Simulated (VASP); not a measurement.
# Ba3PbO (P4/mmm) in VASP: single point with r2SCAN

Aim: the single point of Ba3PbO with r2SCAN.

All numbers are computed with VASP 6.6.1; they aren't measurements. Logs are shortened: lines on timing, memory, paths and dates and some standing lists are left out, and cuts for length are marked.

## (1) The cell of the first run

It takes space group P4/mmm (No. 123, tetragonal). Conventional cell: a = 5.623 Å, b = 5.623 Å, c = 5.459 Å, α = 90.00°, β = 90.00°, γ = 90.00°. Within 3.7 Å of Ba (site symmetry mmm) lie 2 O at 2.81 Å. Ba (site symmetry 4/mmm) has 2 O at 2.73 Å within 3.6 Å. Within 5.1 Å of Pb (site symmetry 4/mmm) lie 12 Ba at 3.92 to 3.98 Å and 8 O at 4.82 Å. Within 3.6 Å of O (site symmetry 4/mmm) lie 6 Ba at 2.73 to 2.81 Å.

## (2) Single point, r2SCAN (strain +0.0300 x Voigt [1, 1, 0, 0, 0, 0])

Input file POSCAR:

```
Ba3PbO
1.0
    5.6227700000      0.0000000000      0.0000000000
    0.0000000000      5.6227700000      0.0000000000
    0.0000000000      0.0000000000      5.4590000000
Ba Pb O
3 1 1
Direct
    0.0000000000      0.5000000000      0.5000000000
    0.5000000000      0.0000000000      0.5000000000
    0.5000000000      0.5000000000      0.0000000000
    0.0000000000      0.0000000000      0.0000000000
    0.5000000000      0.5000000000      0.5000000000
```

Input file INCAR.step1:

```
SYSTEM = Ba3PbO
PREC = Accurate ; ENCUT = 520
ISMEAR = 0 ; SIGMA = 0.15
LREAL = .FALSE. ; LASPH = .TRUE.
NELM = 60 ; NBANDS = 33
GGA = PE ; ALGO = Normal
EDIFF = 1E-4 ; LWAVE = .TRUE.
LCHARG = .FALSE.
```

Input file INCAR.step2:

```
SYSTEM = Ba3PbO
PREC = Accurate ; ENCUT = 520
EDIFF = 1E-6 ; ISMEAR = 0
SIGMA = 0.15 ; LREAL = .FALSE.
LASPH = .TRUE. ; NELM = 60
ALGO = Normal ; ISIF = 2
LWAVE = .FALSE. ; LCHARG = .FALSE.
METAGGA = R2SCAN ; LMIXTAU = .TRUE.
NBANDS = 33 ; ISTART = 1
```

Input file KPOINTS:

```
regular mesh
0
G
  10 10 10
  0 0 0
```

Potentials or basis: VASP PAW PBE potentials, release 64 (Ba_sv, Pb_d, O).

Run with:

```
> cat potpaw_PBE.64/Ba_sv/POTCAR potpaw_PBE.64/Pb_d/POTCAR potpaw_PBE.64/O/POTCAR > POTCAR
> cp INCAR.step1 INCAR
> mpirun -np 1 vasp_std > vasp.out
> cp INCAR.step2 INCAR
> mpirun -np 1 vasp_std > vasp.out
```

OUTCAR:

```text
SYSTEM = Ba3PbO
   PREC = Accurate
   ENCUT = 520
   EDIFF = 1E-6
   ISMEAR = 0
   LREAL = .FALSE.
   LASPH = .TRUE.
   NELM = 60
   ISIF = 2
   METAGGA = R2SCAN
   ISTART = 1

 ion  position               nearest neighbor table
   1  0.000  0.500  0.500-   5 2.81   5 2.81   3 3.92   3 3.92   4 3.92   4 3.92   4 3.92   3 3.92
                             4 3.92   3 3.92   2 3.98   2 3.98   2 3.98   2 3.98
   2  0.500  0.000  0.500-   5 2.81   5 2.81   3 3.92   3 3.92   4 3.92   3 3.92   4 3.92   3 3.92
                             4 3.92   4 3.92   1 3.98   1 3.98   1 3.98   1 3.98
   3  0.500  0.500  0.000-   5 2.73   5 2.73   1 3.92   1 3.92   2 3.92   2 3.92   2 3.92   2 3.92
                             1 3.92   1 3.92   4 3.98   4 3.98   4 3.98   4 3.98
   4  0.000  0.000  0.000-   1 3.92   2 3.92   1 3.92   2 3.92   1 3.92   1 3.92   2 3.92   2 3.92
                             3 3.98   3 3.98   3 3.98   3 3.98
   5  0.500  0.500  0.500-   3 2.73   3 2.73   1 2.81   2 2.81   2 2.81   1 2.81

  LATTYP: Found a simple tetragonal cell.
 ALAT       =     5.6227700000
 C/A-ratio  =     0.9708737864

  Lattice vectors:

 A1 = (   5.6227700000,   0.0000000000,   0.0000000000)
 A2 = (   0.0000000000,   5.6227700000,   0.0000000000)
 A3 = (   0.0000000000,   0.0000000000,   5.4590000000)

Analysis of symmetry for initial positions (statically):
=====================================================================
 Subroutine PRICEL returns:
 Original cell was already a primitive cell.

 Routine SETGRP: Setting up the symmetry group for a
 simple tetragonal supercell.

 Subroutine GETGRP returns: Found 16 space group operations
 (whereof 16 operations were pure point group operations)
 out of a pool of 16 trial point group operations.

The static configuration has the point symmetry D_4h.

Analysis of symmetry for dynamics (positions and initial velocities):
=====================================================================
 Subroutine PRICEL returns:
 Original cell was already a primitive cell.

 Routine SETGRP: Setting up the symmetry group for a
 simple tetragonal supercell.

 Subroutine GETGRP returns: Found 16 space group operations
 (whereof 16 operations were pure point group operations)
 out of a pool of 16 trial point group operations.

The dynamic configuration has the point symmetry D_4h.

 Subroutine INISYM returns: Found 16 space group operations
 (whereof 16 operations are pure point group operations),
 and found     1 'primitive' translations

----------------------------------------------------------------------------------------

                                     Primitive cell

  volume of cell :     172.5892

  direct lattice vectors                    reciprocal lattice vectors
     5.622770000  0.000000000  0.000000000     0.177848285  0.000000000  0.000000000
     0.000000000  5.622770000  0.000000000     0.000000000  0.177848285  0.000000000
     0.000000000  0.000000000  5.459000000     0.000000000  0.000000000  0.183183733

  length of vectors
     5.622770000  5.622770000  5.459000000     0.177848285  0.177848285  0.183183733

  position of ions in fractional coordinates (direct lattice)
     0.000000000  0.500000000  0.500000000
     0.500000000  0.000000000  0.500000000
     0.500000000  0.500000000  0.000000000
     0.000000000  0.000000000  0.000000000
     0.500000000  0.500000000  0.500000000

  ion indices of the primitive-cell ions
   primitive index   ion index
                 1           1
                 2           2
                 3           3
                 4           4
                 5           5

----------------------------------------------------------------------------------------

 KPOINTS: regular mesh

Automatic generation of k-mesh.
 Grid dimensions read from file:
 generate k-points for:   10   10   10

 Generating k-lattice:

  Cartesian coordinates                     Fractional coordinates (reciprocal lattice)
     0.017784828  0.000000000  0.000000000     0.100000000  0.000000000  0.000000000
     0.000000000  0.017784828  0.000000000     0.000000000  0.100000000  0.000000000
     0.000000000  0.000000000  0.018318373     0.000000000  0.000000000  0.100000000

  Length of vectors
     0.017784828  0.017784828  0.018318373

  Shift w.r.t. Gamma in fractional coordinates (k-lattice)
     0.000000000  0.000000000  0.000000000

 Subroutine IBZKPT returns following result:
 ===========================================

 Found    126 irreducible k-points:

 Following reciprocal coordinates:
            Coordinates               Weight
  0.000000  0.000000  0.000000      1.000000
  0.100000  0.000000  0.000000      4.000000
  0.200000  0.000000  0.000000      4.000000
  0.300000  0.000000  0.000000      4.000000
  0.400000  0.000000  0.000000      4.000000
  0.500000  0.000000  0.000000      2.000000
[... 16 lines left out ...]
  0.100000  0.000000  0.100000      8.000000
  0.200000  0.000000  0.100000      8.000000
 [... further k-points ...]
   k-points           NKPTS =    126   k-points in BZ     NKDIM =    126   number of bands    NBANDS=     33
   number of dos      NEDOS =    301   number of ions     NIONS =      5
   total plane-waves  NPLWV =  74088
   dimension x,y,z NGX =    42 NGY =   42 NGZ =   42
   dimension x,y,z NGXF=    84 NGYF=   84 NGZF=   84
   ions per type =               3   1   1
   NGX,Y,Z   is equivalent  to a cutoff of  12.42, 12.42, 12.79 a.u.
   NGXF,Y,Z  is equivalent  to a cutoff of  24.84, 24.84, 25.58 a.u.
 SYSTEM =  Ba3PbO
   PREC   = accura    normal or accurate (medium, high low for compatibility)
   ISTART =      1    job   : 0-new  1-cont  2-samecut
   ICHARG =      0    charge: 1-file 2-atom 10-const
   ISPIN  =      1    spin polarized calculation?
   LNONCOLLINEAR =      F non collinear calculations
   LSORBIT =      F    spin-orbit coupling
   LASPH  =      T    aspherical Exc in radial PAW
   ENCUT  =  520.0 eV  38.22 Ry    6.18 a.u.  10.45 10.45 10.15*2*pi/ulx,y,z
   NELM   =     60;   NELMIN=  2; NELMDL=  0     # of ELM steps
   EDIFF  = 0.1E-05   stopping-criterion for ELM
   LREAL  =      F    real-space projection
   EDIFFG = 0.1E-04   stopping-criterion for IOM
   NSW    =      0    number of steps for IOM
   IBRION =     -1    ionic relax: 0-MD 1-quasi-New 2-CG
   NFREE  =      0    steps in history (QN), initial steepest desc. (CG)
   ISIF   =      2    stress and relaxation
   ISYM   =      2    0-nonsym 1-usesym 2-fastsym
   POTIM  = 0.5000    time-step for ionic-motion
   TEBEG  =    0.0;   TEEND  =   0.0 temperature during run
   PSTRESS=    0.0 pullay stress
   NELECT =      50.0000    total number of electrons
   NUPDOWN=      -1.0000    fix difference up-down
   EMIN   =  10.00;   EMAX   =-10.00  energy-range for DOS
   EFERMI =   0.00;   METHOD = LEGACY
   ISMEAR =     0;   SIGMA  =   0.15  broadening in eV -4-tet -1-fermi 0-gaus
   EFERMI_NEDOS =   21; number of points for ismear=-14 and -15
   IALGO  =     38    algorithm
   IMIX   =      4    mixing-type and parameters
     AMIX     =   0.40;   BMIX     =  1.00
     AMIX_MAG =   1.60;   BMIX_MAG =  1.00
  volume/ion in A,a.u.               =      34.52       232.94
  Fermi-wavevector in a.u.,A,eV,Ry     =   1.083246  2.047037 15.965361  1.173421
  Thomas-Fermi vector in A             =   2.219307
   LORBIT       =      0    0 simple, 1 ext, 2 COOP (PROOUT), +10 PAW based schemes
   METAGGA = R2SCAN    functional components
   LHFCALC =     F    Hartree Fock is set to
   AEXX    =    0.0000 exact exchange contribution
   IVDW    =     0    specifies the selected vdW correction
   LEPSILON=     F    determine dielectric tensor
   LRPA    =     F    only Hartree local field effects (RPA)
 non-spin polarized calculation
 Gauss-broadening in eV      SIGMA  =   0.15
  energy-cutoff  :      520.00
  volume of cell :      172.59
 maximum number of plane-waves:      4680
 NGX is ok and might be reduce to    42
   NGX = 21   NGY = 21   NGZ = 21

 number of electron      49.9999997 magnetization

 Free energy of the ion-electron system (eV)
  ---------------------------------------------------
  ext. energy  EPLUGINS =         0.00000000
  ---------------------------------------------------
  free energy    TOTEN  =      -149.35366008 eV

  energy without entropy =     -149.35118637  energy(sigma->0) =     -149.35242322

 E-fermi :   3.7169     XC(G=0):  -9.3717

 val. band max:        3.6741412151   @ k =   0.0000   0.0000   0.0000
 cond. band min:       3.7227307134   @ k =   0.1000   0.0000   0.0000
 fundamental gap:      0.0485894983
 Fermi energy:         3.7168562212

 k-point     1 :       0.0000    0.0000    0.0000
  band No.  band energies     occupation
      1     -26.0354      2.00000
      2     -25.8400      2.00000
      3     -25.8107      2.00000
      4     -15.2036      2.00000
      5     -12.6487      2.00000
      6     -12.6456      2.00000
[... 25 lines left out ...]
     32       6.8933      0.00000
     33       7.1912      0.00000

 k-point     2 :       0.1000    0.0000    0.0000
  band No.  band energies     occupation
      1     -26.0309      2.00000
      2     -25.8430      2.00000
      3     -25.8119      2.00000
      4     -15.2200      2.00000
      5     -12.6499      2.00000
      6     -12.6469      2.00000
[... 25 lines left out ...]
     32       6.9807      0.00000
     33       7.0775      0.00000

 k-point     3 :       0.2000    0.0000    0.0000
  band No.  band energies     occupation
      1     -26.0181      2.00000
      2     -25.8528      2.00000
      3     -25.8142      2.00000
      4     -15.2616      2.00000
      5     -12.6529      2.00000
      6     -12.6503      2.00000
[... 25 lines left out ...]
     32       6.8042      0.00000
     33       7.1728      0.00000

 k-point     4 :       0.3000    0.0000    0.0000
  band No.  band energies     occupation
      1     -25.9990      2.00000
      2     -25.8694      2.00000
      3     -25.8158      2.00000
      4     -15.3110      2.00000
      5     -12.6567      2.00000
      6     -12.6546      2.00000
[... 673 lines left out ...]
     32       6.9792      0.00000
     33       7.1484      0.00000

 k-point    23 :       0.1000    0.0000    0.1000
  band No.  band energies     occupation
      1     -26.0261      2.00000
      2     -25.8429      2.00000
      3     -25.8162      2.00000
      4     -15.2433      2.00000
      5     -12.6498      2.00000
      6     -12.6483      2.00000
[... 25 lines left out ...]
     32       7.0623      0.00000
     33       7.1839      0.00000

 k-point    24 :       0.2000    0.0000    0.1000
  band No.  band energies     occupation
      1     -26.0136      2.00000
      2     -25.8528      2.00000
      3     -25.8181      2.00000
      4     -15.2849      2.00000
      5     -12.6529      2.00000
      6     -12.6513      2.00000
[... 25 lines left out ...]
     32       6.9592      0.00000
     33       7.2563      0.00000

 [... further k-points ...]
[... 5 lines left out ...]
  --------------------------------------------------------------------------------------
  -------------------------------------------------------------------------------------
  Total       -1.4258023     -1.4258023      0.1477259      0.0000000      0.0000000      0.0000000
  in kB      -13.2359815    -13.2359815      1.3713667      0.0000000      0.0000000      0.0000000
  external PRESSURE =      -8.3668655 kB  Pullay stress =       0.0000000 kB

 VOLUME and BASIS-vectors are now :
 -----------------------------------------------------------------------------
  energy-cutoff  :      520.00
  volume of cell :      172.59
      direct lattice vectors                 reciprocal lattice vectors
     5.622770000  0.000000000  0.000000000     0.177848285  0.000000000  0.000000000
     0.000000000  5.622770000  0.000000000     0.000000000  0.177848285  0.000000000
     0.000000000  0.000000000  5.459000000     0.000000000  0.000000000  0.183183733

 POSITION                                       TOTAL-FORCE (eV/Angst)
 -----------------------------------------------------------------------------------
      0.00000      2.81139      2.72950         0.000000      0.000000      0.000000
      2.81139      0.00000      2.72950         0.000000      0.000000      0.000000
      2.81139      2.81139      0.00000         0.000000      0.000000      0.000000
      0.00000      0.00000      0.00000         0.000000      0.000000      0.000000
      2.81139      2.81139      2.72950         0.000000      0.000000      0.000000
 -----------------------------------------------------------------------------------
    total drift:                                0.000000     -0.000000     -0.000000

  FREE ENERGIE OF THE ION-ELECTRON SYSTEM (eV)
  ---------------------------------------------------
  free  energy   TOTEN  =      -149.3536600782 eV

  energy  without entropy=     -149.3511863652  energy(sigma->0) =     -149.35242322
```

Run time: 75 min. Hardware: 1 thread of Intel Xeon 8259CL, shared host; peak memory 0.77 GiB.

Results:

```yaml
Free_energy: -149.3537 eV
Pressure: -0.8 GPa
Band_gap_on_the_k_mesh: zero (bands 25 and 26 overlap by 0.25 eV)
```

Stress tensor (GPa, compression positive):
```
-1.32  0.00  0.00
 0.00 -1.32  0.00
 0.00  0.00  0.14
```

Caveat: the cell differs from its parent crystal (strain +0.0300 x Voigt [1, 1, 0, 0, 0, 0]); the PAW data sets were made with another functional, which shifts forces and pressure a little; spin-orbit coupling is left out, which moves the levels of the heavy elements.
